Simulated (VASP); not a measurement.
# Tc (Fm-3m) in VASP: single point with PBE

Aim: the single point of Tc with PBE.

All numbers are computed with VASP 6.6.1; they aren't measurements. Logs are shortened: lines on timing, memory, paths and dates and some standing lists are left out, and cuts for length are marked.

## Step 1: Starting point

Symmetry: Fm-3m, No. 225, cubic system. Conventional cell: a = 3.820 Å, b = 3.820 Å, c = 3.820 Å, α = 90.00°, β = 90.00°, γ = 90.00°. Around Tc (site symmetry m-3m) lie 12 Tc at 2.70 Å.

This isn't the form of Tc at room conditions, which is hcp.

## Step 2: Single point, PBE, non-collinear spin, zero start, spin-orbit coupling

Input file INCAR:

```
SYSTEM = Tc
PREC = Accurate ; ENCUT = 520
EDIFF = 1E-6 ; ISMEAR = -1
SIGMA = 0.05 ; LREAL = .FALSE.
LASPH = .TRUE. ; NELM = 150
ALGO = Normal ; ISIF = 2
LWAVE = .FALSE. ; LCHARG = .FALSE.
MAGMOM = 0 0 0 ; LORBIT = 11
LSORBIT = .TRUE. ; GGA_COMPAT = .FALSE.
LORBMOM = .TRUE. ; LMAXMIX = 4
GGA = PE ; NBANDS = 24
```

Input file KPOINTS:

```
Automatic mesh
0
G
  9 9 9
  0 0 0
```

Input file POSCAR:

```
Tc
1.0
    0.0000000000      1.9101929100      1.9101929100
    1.9101929100      0.0000000000      1.9101929100
    1.9101929100      1.9101929100      0.0000000000
Tc
1
Direct
    0.0000000000      0.0000000000      0.0000000000
```

Potentials or basis: VASP PAW PBE potentials, release 64 (Tc_pv).

Command:

```bash
cat potpaw_PBE.64/Tc_pv/POTCAR > POTCAR
mpirun -np 1 vasp_ncl > vasp.out
```

OUTCAR:

```text
SYSTEM = Tc
   PREC = Accurate
   ENCUT = 520
   EDIFF = 1E-6
   ISMEAR = -1
   LREAL = .FALSE.
   LASPH = .TRUE.
   NELM = 150
   ISIF = 2
   LORBIT = 11
   LSORBIT = .TRUE.
   GGA = PE

 ion  position               nearest neighbor table
   1  0.000  0.000  0.000-

  LATTYP: Found a face centered cubic cell.
 ALAT       =     3.8203858200

  Lattice vectors:

 A1 = (   0.0000000000,   1.9101929100,   1.9101929100)
 A2 = (   1.9101929100,   0.0000000000,   1.9101929100)
 A3 = (   1.9101929100,   1.9101929100,   0.0000000000)

Analysis of symmetry for initial positions (statically):
=====================================================================
 Subroutine PRICEL returns:
 Original cell was already a primitive cell.

 Routine SETGRP: Setting up the symmetry group for a
 face centered cubic supercell.

 Subroutine GETGRP returns: Found 48 space group operations
 (whereof 48 operations were pure point group operations)
 out of a pool of 48 trial point group operations.

The static configuration has the point symmetry O_h .

Analysis of symmetry for dynamics (positions and initial velocities):
=====================================================================
 Subroutine PRICEL returns:
 Original cell was already a primitive cell.

 Routine SETGRP: Setting up the symmetry group for a
 face centered cubic supercell.

 Subroutine GETGRP returns: Found 48 space group operations
 (whereof 48 operations were pure point group operations)
 out of a pool of 48 trial point group operations.

The dynamic configuration has the point symmetry O_h .

Analysis of structural, dynamic, and magnetic symmetry:
=====================================================================
 Subroutine PRICEL returns:
 Original cell was already a primitive cell.

 Routine SETGRP: Setting up the symmetry group for a
 face centered cubic supercell.

 Subroutine GETGRP returns: Found 48 space group operations
 (whereof 48 operations were pure point group operations)
 out of a pool of 48 trial point group operations.

The overall configuration has the point symmetry O_h .

 Subroutine INISYM returns: Found 48 space group operations
 (whereof 48 operations are pure point group operations),
 and found     1 'primitive' translations

----------------------------------------------------------------------------------------

                                     Primitive cell

[... 138 lines left out ...]

 E-fermi :  13.3648     XC(G=0): -13.9544

 val. band max:       13.2278445389   @ k =  -0.4444   0.1111   0.0000
 cond. band min:      13.3888215603   @ k =   0.2222   0.1111   0.0000
 fundamental gap:      0.1609770213
 Fermi energy:        13.3648463932

 k-point     1 :       0.0000    0.0000    0.0000
  band No.  band energies     occupation
      1     -26.9742      1.00000
      2     -26.9742      1.00000
      3     -24.0370      1.00000
      4     -24.0370      1.00000
      5     -24.0370      1.00000
      6     -24.0370      1.00000
[... 637 lines left out ...]
     23      28.7236      0.00000
     24      28.7236      0.00000

 [... further k-points ...]
[... 5 lines left out ...]
  --------------------------------------------------------------------------------------
  -------------------------------------------------------------------------------------
  Total        1.0883395      1.0883395      1.0883395      0.0000000     -0.0000000     -0.0000000
  in kB      125.0873197    125.0873197    125.0873197      0.0000000     -0.0000000     -0.0000000
  external PRESSURE =     125.0873197 kB  Pullay stress =       0.0000000 kB

 VOLUME and BASIS-vectors are now :
 -----------------------------------------------------------------------------
  energy-cutoff  :      520.00
  volume of cell :       13.94
      direct lattice vectors                 reciprocal lattice vectors
     0.000000000  1.910192910  1.910192910    -0.261753668  0.261753668  0.261753668
     1.910192910  0.000000000  1.910192910     0.261753668 -0.261753668  0.261753668
     1.910192910  1.910192910  0.000000000     0.261753668  0.261753668 -0.261753668

 POSITION                                       TOTAL-FORCE (eV/Angst)
 -----------------------------------------------------------------------------------
      0.00000      0.00000      0.00000         0.000000     -0.000000      0.000000
 -----------------------------------------------------------------------------------
    total drift:                               -0.000000     -0.000000     -0.000000

  FREE ENERGIE OF THE ION-ELECTRON SYSTEM (eV)
  ---------------------------------------------------
  free  energy   TOTEN  =       -10.3527852982 eV

  energy  without entropy=      -10.3397145633  energy(sigma->0) =      -10.34624993

 orbital moment (x)

 # of ion     p       d       tot
 ----------------------------------------
  1         0.000   0.000   0.000
 ----------------------------------------
            0.000   0.000   0.000

 orbital moment (y)

 # of ion     p       d       tot
 ----------------------------------------
  1        -0.000   0.000   0.000
 ----------------------------------------
           -0.000   0.000   0.000

 orbital moment (z)

 # of ion     p       d       tot
 ----------------------------------------
  1         0.000  -0.000  -0.000
 ----------------------------------------
            0.000  -0.000  -0.000

 Spin-Orbit-Coupling matrix elements

 Ion:    1  E_soc:     -0.1927682
 l=   1
     0.0000000    -0.0260540    -0.0260540
    -0.0260540     0.0000000    -0.0260540
    -0.0260540    -0.0260540     0.0000000
 l=   2
     0.0000000    -0.0011027     0.0000000    -0.0011027    -0.0049714
    -0.0011027     0.0000000    -0.0037285    -0.0011027    -0.0012428
     0.0000000    -0.0037285     0.0000000    -0.0037285     0.0000000
    -0.0011027    -0.0011027    -0.0037285     0.0000000    -0.0012428
    -0.0049714    -0.0012428     0.0000000    -0.0012428     0.0000000
 l=   3
     0.0000000     0.0000000     0.0000000     0.0000000     0.0000000     0.0000000     0.0000000
     0.0000000     0.0000000     0.0000000     0.0000000     0.0000000     0.0000000     0.0000000
     0.0000000     0.0000000     0.0000000     0.0000000     0.0000000     0.0000000     0.0000000
     0.0000000     0.0000000     0.0000000     0.0000000     0.0000000     0.0000000     0.0000000
     0.0000000     0.0000000     0.0000000     0.0000000     0.0000000     0.0000000     0.0000000
     0.0000000     0.0000000     0.0000000     0.0000000     0.0000000     0.0000000     0.0000000
     0.0000000     0.0000000     0.0000000     0.0000000     0.0000000     0.0000000     0.0000000

 total charge

# of ion       s       p       d       tot
------------------------------------------
    1        0.489   6.522   5.158  12.168

 magnetization (x)

# of ion       s       p       d       tot
------------------------------------------
    1       -0.000   0.000   0.000  -0.000

 magnetization (y)

# of ion       s       p       d       tot
------------------------------------------
    1        0.000  -0.000  -0.000  -0.000

 magnetization (z)

# of ion       s       p       d       tot
------------------------------------------
    1       -0.000  -0.000  -0.000  -0.000
```

stdout:

```text
POSCAR found type information on POSCAR Tc
 POSCAR found :  1 types and       1 ions
 scaLAPACK will be used
 LDA part: xc-table for (Slater+PW92), standard interpolation
 POSCAR, INCAR and KPOINTS ok, starting setup
 FFT: planning ... GRIDC
 FFT: planning ... GRID_SOFT
 FFT: planning ... GRID
 WAVECAR not read
 entering main loop
```

Run time: 20 s. Hardware: 1 thread of AMD EPYC 7R13 (Zen 3), shared host; peak memory 0.13 GiB.

What came out:

```yaml
Free_energy: -10.3528 eV
Pressure: 12.5 GPa
Net_moment: 0.00 μB per cell
Valence_electrons_inside_the_program's_atomic_spheres: Tc 12.17
```

Moments on the atoms (μB; x, y, z):
```
Tc  0.00 0.00 0.00
```
